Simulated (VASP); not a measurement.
## ZnO (zincite): formation energy of a vacancy on the O site

How easily does a vacancy on the O site form in ZnO (zincite)? The host is relaxed first, then a supercell is run with and without the defect. The start is a cell from a database of measured crystal structures.

Main program and level: VASP 6.6.1; PBEsol; plane waves and PAW (Zn, O), in the first sound run; inputs show where later runs differ.

**Measured values to reproduce.**

“Local structures of polar wurtzites Zn1-xMgxO studied by Raman and 67Zn/25Mg NMR spectroscopies and by total neutron scattering” (2008, arxiv:0808.0492) reports for ZnO, wurtzite, by time-of-flight neutron powder diffraction (polycrystalline, from oxalate precursor, 298 K): lattice constant a (a, Rietveld) 3.24945 ± 1e-05 Å; lattice constant c (c, Rietveld) 5.20574 ± 3e-05 Å.

For ZnO, wurtzite (bulk crystal), “Band structure of ZnO from resonant x-ray emission spectroscopy” (2008, arxiv:0805.4641) quotes earlier work: band gap (fundamental direct gap at Gamma, experimental literature value) 3.4 eV [Rounded literature value quoted in passing for comparison with theory; sample, method and …].

## 1. The host crystal

It takes space group P6_3mc (No. 186, hexagonal). The conventional cell has a = 3.249 Å, b = 3.249 Å, c = 5.206 Å, α = 90.00°, β = 90.00°, γ = 120.00°. Nearest to Zn lie 4 O at 1.97 to 1.98 Å. O has 4 Zn at 1.97 to 1.98 Å nearest. Farther neighbours and most contacts between anions are not listed.

As a file:

```
Zn O
1.0
     3.24931    0.00000    0.00000
    -1.62465    2.81398    0.00000
     0.00000    0.00000    5.20571
Zn O
2 2
Direct
  0.66667 0.33333 0.00000
  0.33333 0.66667 0.50000
  0.33333 0.66667 0.87901
  0.66667 0.33333 0.37901
```

## 2. Relaxing the host crystal

First cell and atoms are relaxed at a raised cutoff, so that later runs start from this functional's own cell.

INCAR reads:

```
SYSTEM = ZnO
PREC = Accurate
ENCUT = 520
EDIFF = 1E-06
NELM = 120
ISMEAR = 0
SIGMA = 0.05
LREAL = .FALSE.
ALGO = Normal
GGA = PS
NBANDS = 24
LORBIT = 11
LWAVE = .FALSE.
LCHARG = .FALSE.
KPAR = 8
IBRION = 2
NSW = 40
ISIF = 3
EDIFFG = -0.02
POTIM = 0.4
```

POSCAR reads:

```
ZnO
1.0
    3.2493080000      0.0000000000      0.0000000000
   -1.6246540000      2.8139832727      0.0000000000
    0.0000000000      0.0000000000      5.2057090000
Zn O
2 2
Direct
    0.6666666667      0.3333333333      0.0000000000
    0.3333333333      0.6666666667      0.5000000000
    0.3333333333      0.6666666667      0.8790100000
    0.6666666667      0.3333333333      0.3790100000
```

KPOINTS reads:

```
Automatic mesh
0
Gamma
7 7 4
0 0 0
```

The projector-augmented-wave data sets are Zn and O (PBE family, release 64).

Run with:

```sh
$ mpirun -np 8 vasp_std
```

Output:

```text
[banner, memory and clock lines left out]
running    8 mpi-ranks, on    1 nodes
 distrk:  each k-point on    1 cores,    8 groups
 distr:  one band on    1 cores,    1 groups

 POSCAR found type information on POSCAR ZnO
 POSCAR found :  2 types and       4 ions
|                                                                             |
|           W    W    AA    RRRRR   N    N  II  N    N   GGGG   !!!           |
|           W    W   A  A   R    R  NN   N  II  NN   N  G    G  !!!           |
|           W    W  A    A  R    R  N N  N  II  N N  N  G       !!!           |
|           W WW W  AAAAAA  RRRRR   N  N N  II  N  N N  G  GGG   !            |
|           WW  WW  A    A  R   R   N   NN  II  N   NN  G    G                |
|           W    W  A    A  R    R  N    N  II  N    N   GGGG   !!!           |
|                                                                             |
|     For optimal performance we recommend to set                             |
|       NCORE = 2 up to number-of-cores-per-socket                            |
|     NCORE specifies how many cores store one orbital (NPAR=cpu/NCORE).      |
|     This setting can greatly improve the performance of VASP for DFT.       |
|     The default, NCORE=1 might be grossly inefficient on modern             |
|     multi-core architectures or massively parallel machines. Do your        |
|     Unfortunately you need to use the default for GW and RPA                |
|     calculations (for HF NCORE is supported but not extensively tested      |
|     yet).                                                                   |
|                                                                             |

|                                                                             |
|               ----> ADVICE to this user running VASP <----                  |
|                                                                             |
|     You enforced a specific xc type in the INCAR file but a different       |
|     [... a line on the potential file left out ...]
|     I HOPE YOU KNOW WHAT YOU ARE DOING!                                     |
|                                                                             |

 LDA part: xc-table for (Slater+PW92), standard interpolation
 POSCAR, INCAR and KPOINTS ok, starting setup
 FFT: planning ... GRIDC
 FFT: planning ... GRID_SOFT
 FFT: planning ... GRID
 WAVECAR not read
 entering main loop
       N       E                     dE             d eps       ncg     rms          rms(c)
DAV:   1     0.274785635768E+03    0.27479E+03   -0.18735E+04  1168   0.219E+03
DAV:   2     0.432871642707E+01   -0.27046E+03   -0.25803E+03  1256   0.417E+02
DAV:   3    -0.218092045446E+02   -0.26138E+02   -0.25925E+02  1344   0.137E+02
DAV:   4    -0.222071295428E+02   -0.39792E+00   -0.39778E+00  1304   0.179E+01
DAV:   5    -0.222096206468E+02   -0.24911E-02   -0.24910E-02  1352   0.134E+00    0.140E+01
DAV:   6    -0.193043364526E+02    0.29053E+01   -0.77785E+00  2008   0.654E+01    0.905E+00
DAV:   7    -0.194502194122E+02   -0.14588E+00   -0.23998E+00  1208   0.169E+01    0.536E+00
DAV:   8    -0.194540537650E+02   -0.38344E-02   -0.60139E-01  1656   0.756E+00    0.163E+00
DAV:   9    -0.194033684453E+02    0.50685E-01   -0.11405E-01  1760   0.639E+00    0.358E-01
DAV:  10    -0.194055060819E+02   -0.21376E-02   -0.42680E-02  1152   0.147E+00    0.120E-01
DAV:  11    -0.194054876643E+02    0.18418E-04   -0.10125E-03  1560   0.394E-01    0.296E-02
DAV:  12    -0.194055154997E+02   -0.27835E-04   -0.65858E-05  1656   0.168E-01    0.208E-02
DAV:  13    -0.194055130987E+02    0.24010E-05   -0.14473E-05  1528   0.968E-02    0.842E-03
DAV:  14    -0.194055130365E+02    0.62191E-07   -0.55313E-06  1184   0.310E-02
   1 F= -.19405513E+02 E0= -.19405513E+02  d E =-.194055E+02
 curvature:   0.00 expect dE= 0.000E+00 dE for cont linesearch  0.000E+00
 trial: gam= 0.00000 g(F)=  0.672E-03 g(S)=  0.243E-02 ort = 0.000E+00 (trialstep = 0.100E+01)
 search vector abs. value=  0.310E-02
 bond charge predicted
       N       E                     dE             d eps       ncg     rms          rms(c)
DAV:   1    -0.194186930472E+02   -0.13180E-01   -0.42578E-01  1480   0.788E+00    0.826E-01
DAV:   2    -0.194093543296E+02    0.93387E-02   -0.47942E-02  1440   0.390E+00    0.357E-01
DAV:   3    -0.194074812749E+02    0.18731E-02   -0.12431E-03  1576   0.680E-01    0.187E-01
DAV:   4    -0.194068496967E+02    0.63158E-03   -0.91740E-04  1680   0.433E-01    0.212E-02
DAV:   5    -0.194068655008E+02   -0.15804E-04   -0.23230E-04  1168   0.149E-01    0.102E-02
DAV:   6    -0.194068649072E+02    0.59358E-06   -0.30611E-06  1152   0.543E-02
   2 F= -.19406865E+02 E0= -.19406865E+02  d E =-.135187E-02
[...]
3 F= -.19406877E+02 E0= -.19406877E+02  d E =-.136397E-02
[...]
4 F= -.19406878E+02 E0= -.19406878E+02  d E =-.136542E-02
[...]
5 F= -.19406879E+02 E0= -.19406879E+02  d E =-.136560E-02
 curvature:  -0.69 expect dE=-0.106E-03 dE for cont linesearch -0.224E-06
 ZBRENT: accuracy reached
 trial: gam= 0.05996 g(F)=  0.530E-05 g(S)=  0.149E-03 ort =-0.318E-04 (trialstep = 0.983E+00)
 search vector abs. value=  0.161E-03
 bond charge predicted
       N       E                     dE             d eps       ncg     rms          rms(c)
DAV:   1    -0.194078755000E+02   -0.99625E-03   -0.17839E-02  1416   0.208E+00    0.226E-01
DAV:   2    -0.194070893150E+02    0.78619E-03   -0.31914E-03  1448   0.109E+00    0.930E-02
DAV:   3    -0.194069693633E+02    0.11995E-03   -0.69515E-05  1560   0.179E-01    0.496E-02
DAV:   4    -0.194069260613E+02    0.43302E-04   -0.56981E-05  1664   0.112E-01    0.589E-03
DAV:   5    -0.194069268079E+02   -0.74662E-06   -0.13490E-05  1200   0.384E-02    0.260E-03
DAV:   6    -0.194069268623E+02   -0.54407E-07   -0.26412E-07   632   0.156E-02
   6 F= -.19406927E+02 E0= -.19406927E+02  d E =-.482271E-04
 trial-energy change:   -0.000048  1 .order   -0.000064   -0.000150    0.000021
 step:   0.7667(harm=  0.8621)  dis= 0.00006  next Energy=   -19.406929 (dE=-0.507E-04)
 reached required accuracy - stopping structural energy minimisation
```

Elapsed: 22 s, on 8 MPI ranks of AMD EPYC 7R43, shared host; peak memory 1.4 GiB.

Lines that name or quote the potential files are left out of all logs, and their timing lines are given in words.

OUTCAR, selected parts (step 2):

```text
ion  position               nearest neighbor table
   1  0.667  0.333  0.000-   4 1.97   3 1.98   3 1.98   3 1.98
   2  0.333  0.667  0.500-   3 1.97   4 1.98   4 1.98   4 1.98
   3  0.333  0.667  0.879-   2 1.97   1 1.98   1 1.98   1 1.98
   4  0.667  0.333  0.379-   1 1.97   2 1.98   2 1.98   2 1.98

  LATTYP: Found a hexagonal cell.
 ALAT       =     3.2493080000
 C/A-ratio  =     1.6020977390

 Subroutine GETGRP returns: Found 12 space group operations
 (whereof  6 operations were pure point group operations)

The static configuration has the point symmetry C_3v.
 The point group associated with its full space group is C_6v.

 Found     24 irreducible k-points:

   k-points           NKPTS =     24   k-points in BZ     NKDIM =     24   number of bands    NBANDS=     24

   dimension x,y,z NGX =    24 NGY =   24 NGZ =   40
   dimension x,y,z NGXF=    48 NGYF=   48 NGZF=   80

   ENCUT  =  520.0 eV  38.22 Ry    6.18 a.u.   6.04  6.04  9.68*2*pi/ulx,y,z

   NELECT =      36.0000    total number of electrons

 k-points in reciprocal lattice and weights: Automatic mesh
   0.00000000  0.00000000  0.00000000       0.005
   0.14285714  0.00000000  0.00000000       0.031
   0.28571429  0.00000000  0.00000000       0.031
   0.42857143 -0.00000000  0.00000000       0.031
   0.14285714  0.14285714  0.00000000       0.031
   0.28571429  0.14285714  0.00000000       0.061
   0.42857143  0.14285714  0.00000000       0.031
   0.28571429  0.28571429  0.00000000       0.031
   0.00000000  0.00000000  0.25000000       0.010
[...]
0.42857143  0.14285714  0.50000000       0.031
   0.28571429  0.28571429  0.50000000       0.031

 average (electrostatic) potential at core
       1 -35.6297       2 -35.6297       3 -73.1736       4 -73.1736

 E-fermi :   1.3280

 k-point     1 :       0.0000    0.0000    0.0000
  band No.  band energies     occupation
    ...
     14       0.2798      2.00000
     15       0.2798      2.00000
     16       0.9870      2.00000
     17       1.0809      2.00000
     18       1.0809      2.00000
     19       1.7609      0.00000
     20       6.1965      0.00000
     21       9.1686      0.00000
     22      13.8545      0.00000
     23      13.8545      0.00000
    ...

 k-point     2 :       0.1429    0.0000    0.0000
  band No.  band energies     occupation
    ...
     14      -0.4353      2.00000
     15       0.0118      2.00000
     16       0.1235      2.00000
     17       0.8497      2.00000
     18       0.9346      2.00000
     19       2.9936      0.00000
     20       6.9956      0.00000
     21       9.1488      0.00000
     22      12.1450      0.00000
     23      13.8354      0.00000
    ...

 k-point     3 :       0.2857    0.0000    0.0000
  band No.  band energies     occupation
    ...
     14      -1.7588      2.00000
     15      -0.8992      2.00000
     16      -0.5971      2.00000
     17       0.4294      2.00000
     18       0.5811      2.00000
     19       4.6834      0.00000
     20       8.3049      0.00000
     21       9.0202      0.00000
     22      10.1800      0.00000
     23      12.2807      0.00000
    ...

  Total       -0.0144059     -0.0144059     -0.0190230      0.0000000      0.0000000      0.0000000
  in kB       -0.4862997     -0.4862997     -0.6421583      0.0000000      0.0000000      0.0000000
  external PRESSURE =      -0.5382526 kB  Pullay stress =       0.0000000 kB

  energy-cutoff  :      520.00
  volume of cell :       47.46
      direct lattice vectors                 reciprocal lattice vectors
     3.240076127  0.000000000  0.000000000     0.308634724  0.178190341  0.000000000
    -1.620038063  2.805988236  0.000000000     0.000000000  0.356380682  0.000000000
     0.000000000 -0.000000000  5.220434091     0.000000000 -0.000000000  0.191554952

 POSITION                                       TOTAL-FORCE (eV/Angst)
 -----------------------------------------------------------------------------------
      1.62004      0.93533      5.21817        -0.000000     -0.000000      0.015426
     -0.00000      1.87066      2.60795         0.000000     -0.000000      0.015426
     -0.00000      1.87066      4.59108        -0.000000      0.000000     -0.015426
      1.62004      0.93533      1.98086         0.000000      0.000000     -0.015426
 -----------------------------------------------------------------------------------
    total drift:                                0.000000      0.000000     -0.001883

  FREE ENERGIE OF THE ION-ELECTRON SYSTEM (eV)
  ---------------------------------------------------
  free  energy   TOTEN  =       -19.4069268623 eV

  energy  without entropy=      -19.4069268623  energy(sigma->0) =      -19.40692686

 reached required accuracy - stopping structural energy minimisation

 total charge
# of ion       s       p       d       tot
------------------------------------------
    1        0.463   0.497   9.904  10.865
    2        0.463   0.497   9.904  10.865
    3        1.544   3.439   0.000   4.983
    4        1.544   3.439   0.000   4.983
--------------------------------------------------
tot          4.015   7.872  19.808  31.695

[... 3 further parts left out ...]
```

CONTCAR:

```
ZnO
   1.00000000000000
     3.2400761266101412    0.0000000000000000    0.0000000000000000
    -1.6200380633050706    2.8059882358200312    0.0000000000000000
     0.0000000000000000   -0.0000000000000000    5.2204340909187374
  Zn              O
     2     2
Direct
     0.6666666667000030    0.3333333332999970    0.9995659745982867
     0.3333333332999970    0.6666666667000030    0.4995659745982866
     0.3333333332999970    0.6666666667000030    0.8794440254017143
     0.6666666667000030    0.3333333332999970    0.3794440254017144
```

The gap is read on the k-mesh alone, so it is an upper bound where the band edges lie off the mesh. The PAW data sets were made with PBE, which is usual practice but a small mismatch for other functionals. The run keeps the 12 symmetry operations of its start, so it cannot find a distortion of lower symmetry.

Relaxation path:

| step | energy less that of the first step (eV) | largest force (eV/Å) | pressure (GPa) | volume (Å³) |
| --- | --- | --- | --- | --- |
| 1 | 0.0000 | 0.0660 | -0.54 | 47.60 |
| 2 | -0.0014 | 0.0138 | 0.27 | 47.38 |
| 3 | -0.0014 | 0.0033 | 0.14 | 47.40 |
| 4 | -0.0014 | 0.0044 | 0.18 | 47.40 |
| 5 | -0.0014 | 0.0059 | 0.20 | 47.40 |
| 6 | -0.0014 | 0.0154 | -0.05 | 47.46 |

| conventional cell, symmetrised | before | after | change |
| --- | --- | --- | --- |
| a (Å) | 3.249 | 3.240 | -0.3 % |
| b (Å) | 3.249 | 3.240 | -0.3 % |
| c (Å) | 5.206 | 5.220 | +0.3 % |
| volume (Å³/atom) | 11.90 | 11.87 | -0.3 % |

Final coordinates:

```xyz
4
Lattice="3.2401 0.0000 0.0000 -1.6200 2.8060 0.0000 0.0000 0.0000 5.2204" Properties=species:S:1:pos:R:3 pbc="T T T"
Zn    1.6200    0.9353   -0.0023
Zn    0.0000    1.8707    2.6080
O     0.0000    1.8707    4.5911
O     1.6200    0.9353    1.9809
```

A gap read on the k-mesh alone can miss the band edges.

This step gave:

| Quantity | Value |
| --- | --- |
| electronic cycles | 37 |
| electrons | 36 |
| free energy (TOTEN) | -19.41 eV |
| Fermi energy | 1.328 eV |
| labelled metallic, from the levels on this mesh | no |
| gap on the k-mesh | 0.6800 eV |
| least direct gap on the k-mesh | 0.6800 eV |

The run ended after 6 ionic steps, 0.001 eV below its first step, once forces and stress met EDIFFG = -0.02.

(Part 1 of 8 ends here.)

[Lines on the potential files, build, host, timing and source positions are cut from VASP's logs without a mark.]

[Logs are printed without paths, hosts, clocks, repeated set-up lines and the standing remarks that a program may print on its own settings, such as how far it seeks lower states.]

[Hosts, paths, dates, database ids (printed as entryN), source tags and the programs' standing remarks are cut or masked in the printed files.]

[In band tables of VASP the shares of atoms and orbitals are scaled to a sum of 1 inside the atoms' spheres.]

[Runs that stopped without an error message from VASP are left out.]
